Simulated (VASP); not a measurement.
# ZrTiN2 (R-3m) in VASP: single point with PBE

Aim: the single point of ZrTiN2 with PBE.

Everything below comes from runs of VASP 6.6.1. Logs are shortened: lines on timing, memory, paths and dates and some standing lists are left out, and cuts for length are marked.

## Step 1: The crystal as given

Symmetry: R-3m, No. 166, trigonal system. Conventional cell: a = 3.148 Å, b = 3.148 Å, c = 15.354 Å, α = 90.00°, β = 90.00°, γ = 120.00°. Around Zr (site symmetry -3m) lie 6 N at 2.28 Å. Ti (site symmetry -3m) has 6 N at 2.17 Å as nearest neighbours. N (site symmetry 3m) has 3 Ti at 2.17 Å and 3 Zr at 2.28 Å as nearest neighbours.

The cell comes from a database or a generator and needn't be the stable form of this composition.

## Step 2: Single point, PBE

File INCAR:

```
SYSTEM = ZrTiN2
  ALGO = Normal
  EDIFF = 1E-6
  ENCUT = 500
  GGA = PE
  ISIF = 2
  ISMEAR = 0
  LASPH = .True.
  LCHARG = .False.
  LREAL = .False.
  LWAVE = .False.
  NBANDS = 25
  NELM = 100
  PREC = Accurate
  SIGMA = 0.02
```

File KPOINTS:

```
k-points
0
Gamma
  5 5 5
  0 0 0
```

File POSCAR:

```
ZrTiN2
1.0
    1.5739121241      0.9086985885      5.1181518042
   -1.5739121241      0.9086985885      5.1181518042
    0.0000000000     -1.8173971771      5.1181518042
Zr Ti N
1 1 2
Direct
    0.5000000000      0.5000000000      0.5000000000
    0.0000000000      0.0000000000      0.0000000000
    0.2563260000      0.2563260000      0.2563260000
    0.7436740000      0.7436740000      0.7436740000
```

Potentials or basis: VASP PAW PBE potentials, release 64 (Zr_sv_GW, Ti_sv_GW, N_GW).

On the command line:

```bash
cat potpaw_PBE.64/Zr_sv_GW/POTCAR potpaw_PBE.64/Ti_sv_GW/POTCAR potpaw_PBE.64/N_GW/POTCAR > POTCAR
mpirun -np 1 vasp_std > vasp.out
```

OUTCAR:

```text
SYSTEM = ZrTiN2
   EDIFF = 1E-6
   ENCUT = 500
   GGA = PE
   ISIF = 2
   ISMEAR = 0
   LASPH = .True.
   LREAL = .False.
   NELM = 100
   PREC = Accurate

 ion  position               nearest neighbor table
   1  0.500  0.500  0.500-
   2  0.000  0.000  0.000-   4 2.17   4 2.17   3 2.17   3 2.17   4 2.17   3 2.17
   3  0.256  0.256  0.256-   2 2.17   2 2.17   2 2.17
   4  0.744  0.744  0.744-   2 2.17   2 2.17   2 2.17

  LATTYP: Found a trigonal (rhomboedric) cell.
 ALAT       =     5.4312439082
 COS(alpha) =     0.8320452294

  Lattice vectors:

 A1 = (   1.5739121241,   0.9086985885,   5.1181518042)
 A2 = (  -1.5739121241,   0.9086985885,   5.1181518042)
 A3 = (   0.0000000000,  -1.8173971771,   5.1181518042)

Analysis of symmetry for initial positions (statically):
=====================================================================
 Subroutine PRICEL returns:
 Original cell was already a primitive cell.

 Routine SETGRP: Setting up the symmetry group for a
 trigonal (rhombohedral) supercell.

 Subroutine GETGRP returns: Found 12 space group operations
 (whereof 12 operations were pure point group operations)
 out of a pool of 12 trial point group operations.

The static configuration has the point symmetry D_3d.

Analysis of symmetry for dynamics (positions and initial velocities):
=====================================================================
 Subroutine PRICEL returns:
 Original cell was already a primitive cell.

 Routine SETGRP: Setting up the symmetry group for a
 trigonal (rhombohedral) supercell.

 Subroutine GETGRP returns: Found 12 space group operations
 (whereof 12 operations were pure point group operations)
 out of a pool of 12 trial point group operations.

The dynamic configuration has the point symmetry D_3d.

 Subroutine INISYM returns: Found 12 space group operations
 (whereof 12 operations are pure point group operations),
 and found     1 'primitive' translations

----------------------------------------------------------------------------------------

                                     Primitive cell

  volume of cell :      43.9202
[... 80 lines left out ...]
   ICHARG =      2    charge: 1-file 2-atom 10-const
   ISPIN  =      1    spin polarized calculation?
   LNONCOLLINEAR =      F non collinear calculations
   LSORBIT =      F    spin-orbit coupling
   LASPH  =      T    aspherical Exc in radial PAW
   ENCUT  =  500.0 eV  36.75 Ry    6.06 a.u.   9.90  9.90  9.90*2*pi/ulx,y,z
   NELM   =    100;   NELMIN=  2; NELMDL= -5     # of ELM steps
   EDIFF  = 0.1E-05   stopping-criterion for ELM
   LREAL  =      F    real-space projection
   EDIFFG = 0.1E-04   stopping-criterion for IOM
   NSW    =      0    number of steps for IOM
   IBRION =     -1    ionic relax: 0-MD 1-quasi-New 2-CG
   NFREE  =      0    steps in history (QN), initial steepest desc. (CG)
   ISIF   =      2    stress and relaxation
   ISYM   =      2    0-nonsym 1-usesym 2-fastsym
   POTIM  = 0.5000    time-step for ionic-motion
   TEBEG  =    0.0;   TEEND  =   0.0 temperature during run
   PSTRESS=    0.0 pullay stress
   NELECT =      34.0000    total number of electrons
   NUPDOWN=      -1.0000    fix difference up-down
   EMIN   =  10.00;   EMAX   =-10.00  energy-range for DOS
   EFERMI =   0.00;   METHOD = LEGACY
   ISMEAR =     0;   SIGMA  =   0.02  broadening in eV -4-tet -1-fermi 0-gaus
   EFERMI_NEDOS =   21; number of points for ismear=-14 and -15
   IALGO  =     38    algorithm
   IMIX   =      4    mixing-type and parameters
     AMIX     =   0.40;   BMIX     =  1.00
     AMIX_MAG =   1.60;   BMIX_MAG =  1.00
  volume/ion in A,a.u.               =      10.98        74.10
  Fermi-wavevector in a.u.,A,eV,Ry     =   1.503187  2.840611 30.743314  2.259570
  Thomas-Fermi vector in A             =   2.614330
   LORBIT       =      0    0 simple, 1 ext, 2 COOP (PROOUT), +10 PAW based schemes
   GGA     = PE    functional components
   LHFCALC =     F    Hartree Fock is set to
   AEXX    =    0.0000 exact exchange contribution
   IVDW    =     0    specifies the selected vdW correction
   LEPSILON=     F    determine dielectric tensor
   LRPA    =     F    only Hartree local field effects (RPA)
 non-spin polarized calculation
 Gauss-broadening in eV      SIGMA  =   0.02
  energy-cutoff  :      500.00
  volume of cell :       43.92
 maximum number of plane-waves:      1125
   NGX = 19   NGY = 19   NGZ = 19

 number of electron      34.0000000 magnetization

 Free energy of the ion-electron system (eV)
  ---------------------------------------------------
  ext. energy  EPLUGINS =         0.00000000
  ---------------------------------------------------
  free energy    TOTEN  =       -43.85700086 eV

  energy without entropy =      -43.85527685  energy(sigma->0) =      -43.85613885

 E-fermi :  11.4656     XC(G=0): -12.6501

 val. band max:       11.4603024093   @ k =   0.4000  -0.0000   0.0000
 cond. band min:      11.4746384762   @ k =  -0.4000   0.2000  -0.0000
 fundamental gap:      0.0143360669
 Fermi energy:        11.4656069751

 k-point     1 :       0.0000    0.0000    0.0000
  band No.  band energies     occupation
      1     -46.5339      2.00000
      2     -38.1013      2.00000
      3     -22.8417      2.00000
      4     -22.6687      2.00000
      5     -22.6687      2.00000
      6     -16.3988      2.00000
[... 521 lines left out ...]
     24      14.0735      0.00000
     25      15.6801      0.00000

------------------------ aborting loop because EDIFF is reached ----------------------------------------

  FORCE on cell =-STRESS in cart. coord.  units (eV):
  Direction    XX          YY          ZZ          XY          YZ          ZX
  --------------------------------------------------------------------------------------
  -------------------------------------------------------------------------------------
  Total       -1.1347514     -1.1347514     -1.0376083      0.0000000      0.0000000      0.0000000
  in kB      -41.3948736    -41.3948736    -37.8511655      0.0000000      0.0000000      0.0000000
  external PRESSURE =     -40.2136375 kB  Pullay stress =       0.0000000 kB

 VOLUME and BASIS-vectors are now :
 -----------------------------------------------------------------------------
  energy-cutoff  :      500.00
  volume of cell :       43.92
      direct lattice vectors                 reciprocal lattice vectors
     1.573912124  0.908698588  5.118151804     0.317679744  0.183412485  0.065127676
    -1.573912124  0.908698588  5.118151804    -0.317679744  0.183412485  0.065127676
     0.000000000 -1.817397177  5.118151804     0.000000000 -0.366824971  0.065127676

 POSITION                                       TOTAL-FORCE (eV/Angst)
 -----------------------------------------------------------------------------------
      0.00000     -0.00000      7.67723         0.000000      0.000000      0.000000
      0.00000      0.00000      0.00000        -0.000000     -0.000000     -0.000000
      0.00000     -0.00000      3.93575        -0.000000      0.000000     -0.195199
      0.00000     -0.00000     11.41871        -0.000000     -0.000000      0.195199
 -----------------------------------------------------------------------------------
    total drift:                               -0.000000      0.000000      0.000000

  FREE ENERGIE OF THE ION-ELECTRON SYSTEM (eV)
  ---------------------------------------------------
  free  energy   TOTEN  =       -43.8570008618 eV

  energy  without entropy=      -43.8552768462  energy(sigma->0) =      -43.85613885
```

stdout:

```text
POSCAR found type information on POSCAR ZrTiN
 POSCAR found :  3 types and       4 ions
 scaLAPACK will be used
 LDA part: xc-table for (Slater+PW92), standard interpolation
 POSCAR, INCAR and KPOINTS ok, starting setup
 FFT: planning ... GRIDC
 FFT: planning ... GRID_SOFT
 FFT: planning ... GRID
 WAVECAR not read
 entering main loop
```

Run time: 56 s. Hardware: 1 thread of Intel Xeon 6975P-C (Granite Rapids), shared host; peak memory 0.25 GiB.

Results:

| Item | Value |
| --- | --- |
| Free energy | -43.8570 eV |
| Pressure | -4.0 GPa |
| Largest force | 0.195 eV/Å |
| Band gap on the k mesh | none (metal or under the smearing width) |

Forces on the atoms (eV/Å):
```
Zr   0.000  0.000  0.000
Ti   0.000  0.000  0.000
N    0.000  0.000 -0.195
N    0.000  0.000  0.195
```

Stress tensor (GPa, compression positive):
```
-4.14  0.00  0.00
 0.00 -4.14  0.00
 0.00  0.00 -3.79
```

Caveat: the k mesh is coarse (spacing up to 0.47 Å⁻¹), so the values aren't converged; the cutoff is under 1.25 times the usual one of these potentials, so pressure, stress and relaxed cells hold a basis-set (Pulay) error.
